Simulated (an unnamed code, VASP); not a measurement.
# Cross-check of Ca3PbO between VASP and the unnamed code, part 3 of 3

Aim: how closely do two programs agree when they are given the same cell, functional and k mesh? The cell is taken from a series of runs on this material, whose earlier steps may have relaxed, scaled, displaced or heated it; both programs get it as it stands.

VASP 6.6.1 and the unnamed code.

So far: Set-up; VASP: zone-centre phonons, PBEsol.

## 3. The unnamed code: zone-centre phonons, PBEsol

Level of this step: the unnamed code beside VASP: Kohn-Sham DFT, plane waves, PBEsol (unnamed code).

The unnamed code runs on its PAW soft_1 files.

The same cell, functional, mesh and smearing now go to the unnamed code, which takes its cutoff from its data sets.

Contents of input.yaml:

```yaml
crystal:
  lattice:
    - [4.8466496881, 0.0, 0.0]
    - [0.0, 4.8466496881, 0.0]
    - [0.0, 0.0, 4.8466496881]
  atoms:
    - { symbol: Ca, position: [0.0, 0.5, 0.5] }
    - { symbol: Ca, position: [0.5, 0.0, 0.5] }
    - { symbol: Ca, position: [0.5, 0.5, 0.0] }
    - { symbol: Pb, position: [0.0, 0.0, 0.0] }
    - { symbol: O, position: [0.5, 0.5, 0.5] }
kpoints:
  mp_grid: { grid: [8, 8, 8] }
hamiltonian:
  xc: pbesol
  pseudopotentials: { kind: paw, paw: { folder: soft_1 }, xc_functional: pbe }
scf:
  occupations: { method: methfessel_paxton, width: 0.2 }
output:
  eigenvalues: true
phonons:
  method: dfpt
  qmesh: [2, 2, 2]
  temperatures: { t_max: 1000, t_step: 50 }
  qpath:
    path:
      - [[0.0, 0.0, 0.0], [0.0, 0.5, 0.0], [0.5, 0.5, 0.0], [0.0, 0.0, 0.0], [0.5, 0.5, 0.5], [0.0, 0.5, 0.0]]
      - [[0.5, 0.5, 0.5], [0.5, 0.5, 0.0]]
    npoints: 10
```

The run is started by

```bash
dft run input.yaml --threads 4 --pin off --max-ram 10240MiB --backend cpu --events-out ev --progress --plain --runs-dir out
```

Numbers of over 12 decimals in the logs are rounded to 6 here.

Log:

```text
Engine: dft, aarch64-unknown-linux-gnu
Pseudopotentials: kind: paw
Pseudopotential: Ca, paw, valence charge 10, recommended cutoff 420 eV (normal), soft_1/Ca.paw
Pseudopotential: Pb, paw, valence charge 14, recommended cutoff 420 eV (normal), soft_1/Pb.paw
Pseudopotential: O, paw, valence charge 6, recommended cutoff 420 eV (normal), soft_1/O.paw
Functional definition: PBEsol
  exchange = pbesol_x
  correlation = pbesol_c
Crystal: 5 atoms, lattice volume = 113.848 Å³
Basis set: ecut = 420 eV, 2205 PW (Γ), exchange–correlation on 72×72×72 points (8 copies of the dense FFT grid, shifted against one another)
Bands: 30, of which v1, the nominal top of the filled ones, is band 25 counted from 1 (24 counted from 0)
Symmetry: 48 space group operations
k-points: 35 of 512
Non-local potential: Ca, projectors of the file, l = 0: 3, l = 1: 2, l = 2: 2
Non-local potential: Pb, projectors of the file, l = 0: 2, l = 1: 2, l = 2: 2, l = 3: 1
Non-local potential: O, projectors of the file, l = 0: 2, l = 1: 2, l = 2: 1
PAW form: soft (Blöchl's): semilocal exchange-correlation on the pseudo side does not see the compensation charge
PAW frozen core: Ca, regenerated for the run's functional, and the local potential with it (the file was generated under x = pbe(κ = 0.804, μ = 0.219515), c = pbe(β = 0.066725))
PAW frozen core: Pb, regenerated for the run's functional, and the local potential with it (the file was generated under x = pbe(κ = 0.804, μ = 0.219515), c = pbe(β = 0.066725))
PAW frozen core: O, regenerated for the run's functional, and the local potential with it (the file was generated under x = pbe(κ = 0.804, μ = 0.219515), c = pbe(β = 0.066725))
PAW one-centre angular grid: Ca, 110 points (default); XC on 64 Gauss nodes
PAW one-centre angular grid: Pb, 590 points (default); XC on 64 Gauss nodes
PAW one-centre angular grid: O, 110 points (default); XC on 64 Gauss nodes
Initial density: superposition of atomic densities (chi_scale 0.1, normalization cell, long waves kept (reshape's long-wave potential 0.00 eV rms))
Initial wavefunctions: pseudopotential atomic-orbital guess
Functional: x = pbesol(κ = 0.804, μ = 0.123457), c = pbesol(β = 0.046)
SCF iter   1: F=—  HF=-17708.354449 eV  |F-HF|=—  |Δ(HF+E_count)|=         —  Δρ=1.12e-1  dr2=1.64e1  ethr=3.10e-3  ⟨swp⟩=9.4  Hψ=11818  notcnv=0
automatic band count: the SCF goes on with 35 bands, as 30 were too few: they end inside the smearing window of the response
preconditioner: auto → Resta (q_TF=auto, 2.379 Å⁻¹)  ε∞=4.2  [insulator: Δε(μ)=0.167 eV  Ē_g=9.988 eV  σ=0.200 eV  W_gap=0.57  n_scr=26 (ndim 8)  ℏωp=17.7 eV  f_vac=0.000  D(μ)=0.43/eV (n_scr^D=0)  ε∞_Penn≈4.2]
SCF iter   2: F=—  HF=-17704.813380 eV  |F-HF|=—  |Δ(HF+E_count)|=    3.54e0  S|Δr|=    0.00e0  Δρ=2.02e-2  dr2=5.64e-1  ethr=3.10e-3  ⟨swp⟩=3.5  Hψ=3009  notcnv=0  defer=122
preconditioner: auto → Kerker (q_TF=auto, 2.379 Å⁻¹)  [metal: Δε(μ)=0.105 eV  Ē_g=17.259 eV  σ=0.200 eV  W_gap=0.39  n_scr=26 (ndim 8)  ℏωp=23.1 eV  f_vac=0.000  D(μ)=0.23/eV (n_scr^D=0)]
SCF iter   3: F=—  HF=-17704.782544 eV  |F-HF|=—  |Δ(HF+E_count)|=   3.08e-2  S|Δr|=    0.00e0  Δρ=1.05e-2  dr2=1.09e-1  ethr=1.13e-3  ⟨swp⟩=2.1  Hψ=1885  notcnv=0  defer=131
SCF iter   4: F=—  HF=-17704.801656 eV  |F-HF|=—  |Δ(HF+E_count)|=   1.91e-2  S|Δr|=    0.00e0  Δρ=2.26e-3  dr2=1.50e-2  ethr=2.18e-4  ⟨swp⟩=3.0  Hψ=1979  notcnv=0  defer=131
SCF iter   5: F=—  HF=-17704.799319 eV  |F-HF|=—  |Δ(HF+E_count)|=   2.34e-3  S|Δr|=    0.00e0  Δρ=8.84e-4  dr2=3.56e-3  ethr=3.01e-5  ⟨swp⟩=1.7  Hψ=1461  notcnv=0  defer=130
SCF iter   6: F=—  HF=-17704.798323 eV  |F-HF|=—  |Δ(HF+E_count)|=   9.95e-4  S|Δr|=    0.00e0  Δρ=3.01e-4  dr2=2.72e-4  ethr=7.12e-6  ⟨swp⟩=2.0  Hψ=1286  notcnv=0  defer=130
SCF iter   7: F=—  HF=-17704.798243 eV  |F-HF|=—  |Δ(HF+E_count)|=   8.00e-5  S|Δr|=    0.00e0  Δρ=1.51e-4  dr2=3.81e-5  ethr=5.44e-7  ⟨swp⟩=2.9  Hψ=1978  notcnv=0  defer=130
SCF iter   8: F=—  HF=-17704.798243 eV  |F-HF|=—  |Δ(HF+E_count)|=   8.08e-9  S|Δr|=    0.00e0  Δρ=3.81e-5  dr2=1.55e-6  ethr=7.61e-8  ⟨swp⟩=2.0  Hψ=1520  notcnv=0  defer=130
SCF iter   9: F=—  HF=-17704.798240 eV  |F-HF|=—  |Δ(HF+E_count)|=   3.64e-6  S|Δr|=    0.00e0  Δρ=5.48e-6  dr2=3.02e-8  ethr=3.10e-9  ⟨swp⟩=2.0  Hψ=1851  notcnv=0  defer=130
SCF iter  10: F=—  HF=-17704.798240 eV  |F-HF|=—  |Δ(HF+E_count)|=   1.70e-9  S|Δr|=    0.00e0  Δρ=1.37e-6  dr2=2.66e-9  ethr=6.05e-11  ⟨swp⟩=2.9  Hψ=1973  notcnv=0  defer=130
SCF iter  11: F=—  HF=-17704.798240 eV  |F-HF|=—  |Δ(HF+E_count)|=  4.07e-10  S|Δr|=    0.00e0  Δρ=3.36e-7  dr2=1.26e-10  ethr=5.32e-12  ⟨swp⟩=2.0  Hψ=1508  notcnv=0  defer=130
SCF iter  12: F=—  HF=-17704.798240 eV  |F-HF|=—  |Δ(HF+E_count)|=  1.82e-11  S|Δr|=    0.00e0  Δρ=1.37e-7  dr2=1.68e-11  ethr=1.00e-12  ⟨swp⟩=13.9  Hψ=7209  notcnv=0
[...]
SCF iter   5: F=-17704.798240 eV  HF=-17704.798240 eV  |F-HF|=3.64e-12  |Δ(HF+E_count)|=    0.00e0  S|Δr|=    0.00e0  Δρ=6.02e-8  dr2=5.07e-12  ethr=1.00e-12  ⟨swp⟩=2.0  Hψ=2059  notcnv=0
SCF 2 converged in 5 iterations: F = -17704.798240 eV  dr2 = 5.07e-12
  greatest PAW one-centre occupation: 0.995 electrons in one spin orbital (limit 2), on the Ca atom at site 1 (counted from 0), in its partial waves of l = 0
[...]
SCF iter   3: F=—  HF=-17704.798149 eV  |F-HF|=—  |Δ(HF+E_count)|=   2.00e-9  Δρ=1.82e-6  dr2=3.42e-9  ethr=2.13e-11  ⟨swp⟩=2.0  Hψ=3152  notcnv=0  defer=195
SCF iter   4: F=—  HF=-17704.798149 eV  |F-HF|=—  |Δ(HF+E_count)|=  6.08e-10  Δρ=4.48e-7  dr2=2.87e-10  ethr=6.84e-12  ⟨swp⟩=2.0  Hψ=3137  notcnv=0  defer=195
SCF iter   5: F=-17704.798149 eV  HF=-17704.798149 eV  |F-HF|=7.28e-12  |Δ(HF+E_count)|=  2.18e-11  Δρ=1.27e-7  dr2=1.93e-11  ethr=1.00e-12  ⟨swp⟩=9.7  Hψ=10098  notcnv=0
WARN: a fill by count may have filled part of one level: at k-index 0 the highest filled band, 9.774958 eV, and the lowest empty band, 9.774958 eV, stand 8.882e-15 eV apart, within the solve's uncertainty, 1.000e-5 eV. If they are one level, whatever splits it, however little, can move the result. A smearing (`scf.occupations.method` with a `width`) well over the split that the run's distortions make, where the deck  [...]
SCF 3 converged in 5 iterations: F = -17704.798149 eV  dr2 = 1.93e-11
NSCF: frozen V_eff on 18 k-points
NSCF: frozen V_eff on 35 k-points
[...]
DFPT response loops at q = (0, 0, 0) (fractional): preconditioner auto → Kerker (q_TF=auto, 2.379 Å⁻¹) (partly filled bands, converged f_vac=0.000); β = 1.00, the filter's whole step (`scf.mixing.beta` (0.50) is not read by the response loops under this deck's `scf.mixing.preconditioner`; to damp them name `kerker` or `kerker_dos`, under which they read `scf.mixing.beta`, and type it under 1.00, their step now; both keys bind the ground state too); Broyden in place of MSR1
NSCF: frozen V_eff on 250 k-points
DFPT response loops at q = (0, 0, -0.5) (fractional): mixed as the last ones told, above
NSCF: frozen V_eff on 250 k-points
DFPT response loops at q = (0, -0.5, -0.5) (fractional): mixed as the last ones told, above
NSCF: frozen V_eff on 250 k-points
DFPT response loops at q = (-0.5, -0.5, -0.5) (fractional): mixed as the last ones told, above
SCF converged after 13 iterations
Stability not checked: this state was not tested for a lower state beside it, because cold or Methfessel-Paxton smearing, or corrected tetrahedra, fill the levels in a way that the test cannot read (fill_not_monotonic; see scf.lower_state_search)
Free energy (F): -17704.798240 eV
Harris-Foulkes:  -17704.798240 eV  (|F-HF|=0.00e0)
Internal energy: -17704.798867 eV  (E = F + TS)
E sigma→0 (E₀):  -17704.798397 eV
Entropy (-TS):   0.000627 eV (0.125 meV/atom)
Fermi energy:    9.694125 eV
Step filling:    the computed levels leave a gap of 0.0000 eV = 0.0 smearing widths at the electron count; against every level under it full and every level over it empty, smearing changes F+E_penalty+E_count by -0.091 meV and its σ→0 estimate by -0.247 meV
--- Per-component energies (eV) ---
  E_band       = -419.736621
  E_kinetic    = 1229.009913
  E_local      = -3435.123853  (includes V_loc(G=0)·N_el)
  E_nonlocal   = 633.524816
  E_hartree    = 1198.196702
  E_xc         = -655.316379
  E_vxc        = -704.283879  (∫ρ·V_xc dr)
  E_paw        = -12935.682950  (= ΣΔE_a)
  E_vpaw       = -539.257752  (= ΣTr[D̂ρ^β])
  E_aug_tail   = 0.000739  (compensation charges beyond the density's cutoff)
  E_ewald      = -3739.861697
  E_core_change = 0.453842  (= ΣΔE_core)
  E_smearing   = 0.000627  (= −TS)
  E_closure    = -0.000000  (closes the sum)
  Σ components = -17704.798240   (vs F -17704.798240, Δ=0.00e0)
--- Band table (eV; the first three rows and the last of 35) ---
  k-point 0: bands = [... 21 lower, 5.4946, 9.6653, 9.6653, 9.7749, 9.7749, 9.7749, 10.3977, 10.3977, ... 6 higher]
  k-point 1: bands = [... 21 lower, 5.4799, 8.5796, 9.4786, 9.4786, 9.7774, 10.2026, 10.4413, 10.7961, ... 6 higher]
  k-point 2: bands = [... 21 lower, 5.4448, 7.4631, 9.1159, 9.1159, 10.0914, 10.5588, 10.5984, 11.4555, ... 6 higher]
  k-point 34: bands = [... 21 lower, 4.3354, 8.0232, 8.0232, 8.0232, 10.6711, 10.6711, 10.6711, 12.2104, ... 6 higher]
--- Phonons (Γ-DFPT): 4 representative perturbations + reference (Σ response iterations 12) ---
  ASR residual: 1.112e-4 → 0.000e0 eV/Å²; symmetrization residual: 6.808e-6 eV/Å²
  ASR residual per site (eV/Å²): 1.01e-4 1.01e-4 1.01e-4 2.62e-5 1.11e-4
  Γ frequencies (cm⁻¹): 0.00 0.00 0.00 96.67 96.67 96.67 147.91 147.91 147.91 226.29 226.29 226.29 269.83 269.83 269.83
--- Phonons (arbitrary-q DFPT): 4 irreducible q on the 2×2×2 mesh ---
  q = [0.0000, 0.0000, 0.0000] (star 1, of the zone-centre solve; hermiticity 2.52e-6, symmetrization 5.50e-12): -0.00 -0.00 0.00 96.67 96.67 96.67 147.91 147.91 147.91 226.29 226.29 226.29 269.83 269.83 269.83
  q = [0.0000, 0.0000, -0.5000] (star 3, 9 solved perturbations in 975 linear systems a pass and spin channel, the states on 125 of 512 k-point pairs; hermiticity 2.21e-6, symmetrization 3.38e-12): 63.37 63.37 77.49 108.77 108.77 145.19 162.18 162.18 169.06 215.22 215.22 218.29 268.37 268.37 368.54
  q = [0.0000, -0.5000, -0.5000] (star 3, 9 solved perturbations in 975 linear systems a pass and spin channel, the states on 125 of 512 k-point pairs; hermiticity 2.22e-6, symmetrization 1.49e-12): 66.46 69.35 69.35 73.68 142.63 152.19 152.19 155.70 155.70 188.31 236.69 254.31 282.26 310.45 310.45
  q = [-0.5000, -0.5000, -0.5000] (star 1, 4 solved perturbations in 350 linear systems a pass and spin channel, the states on 125 of 512 k-point pairs; hermiticity 2.00e-6, symmetrization 9.42e-13): 69.35 69.35 69.35 71.67 71.67 71.67 143.28 143.28 213.27 213.27 213.27 313.37 318.28 318.28 318.28
  sum rule: each row above includes the acoustic sum rule's correction from the zone centre's row sums; it moved no ω² by more than (1.37 cm⁻¹)²
  mesh force constants: q→R imaginary residual 6.08e-18; ASR residual 1.112e-4 → 0.000e0 eV/Å²; symmetrization residual 7.994e-15 eV/Å²
  interpolated dispersion: 62 rows × 15 modes
  density of states and harmonic sums: on the 14×14×14 q-mesh, interpolated from the force constants of a 2×2×2 supercell (no non-analytic term)
  largest difference from the sums on the solved wave vectors: F 9.07e-2 eV, S 1.23e-4 and C_V 3.22e-5 eV/K
  zero-point energy: 0.160221 eV/cell   skipped modes (ω ≤ 0): 3   left out of the sums: 7.29e-5 of the cell's modes: C_V's classical limit lies that fraction below 3 k_B per atom; for a crystal, a wire or a layer, F and S can be off by more, and a phonons.interpolated_qmesh denser along its periods is the remedy for the sampling
```

Elapsed: 4.6 min, on 4 threads of Arm Neoverse V1, shared host; peak memory 1.5 GiB.

The column dr2 measures how far the density is from self-consistency, as an energy; F and HF (Harris–Foulkes) agree once it is small.

## 4. Side by side

Known differences besides the potentials themselves: VASP's run holds the zone centre alone; the cutoff is 420 eV in the unnamed code and 600 eV in VASP; the unnamed code makes its cores anew for this functional, VASP keeps those of its PBE data sets. Total energies have different zeros and are not compared.

The two programs side by side:

```csv
quantity,unnamed code,VASP,difference
optical mode 1 to 3 (cm⁻¹),96.7,97.5,-0.83 %
optical mode 4 to 6 (cm⁻¹),147.9,150.5,-1.74 %
optical mode 7 to 9 (cm⁻¹),226.3,232.2,-2.55 %
optical mode 10 to 12 (cm⁻¹),269.8,271.2,-0.50 %
```

Modes are paired by rising frequency, not by their patterns, so a pair may set unlike modes beside each other; they are those without the splitting of longitudinal modes.

## 5. Outcome

```yaml
r_m_s_difference_of_the_optical_zone_centre_modes_each_program_s_sorted_by_frequency_zone_centre_phonons_pbesol: 3.3 cm⁻¹
difference_in_optical_mode_7_to_9_zone_centre_phonons_pbesol: -2.5 %
```

The r.m.s. difference of the optical zone-centre modes, each program's sorted by frequency is 3.3 cm⁻¹ (zone-centre phonons, PBEsol). Among the rows given in per cent, the largest difference of the zone-centre phonons, PBEsol pair is in optical mode 7 to 9, -2.5 %. How closely two codes agree says nothing of how well the functional describes the real material.

[Lines on the potential files, build, host, timing and source positions are cut from VASP's logs without a mark.]

[Logs are printed without paths, hosts, clocks, repeated set-up lines and the standing remarks that a program may print on its own settings, such as how far it seeks lower states.]

[Hosts, paths, dates, database ids (printed as entryN), source tags and the programs' standing remarks are cut or masked in the printed files.]

[VASP runs that did not converge can be left out without a line of their own.]
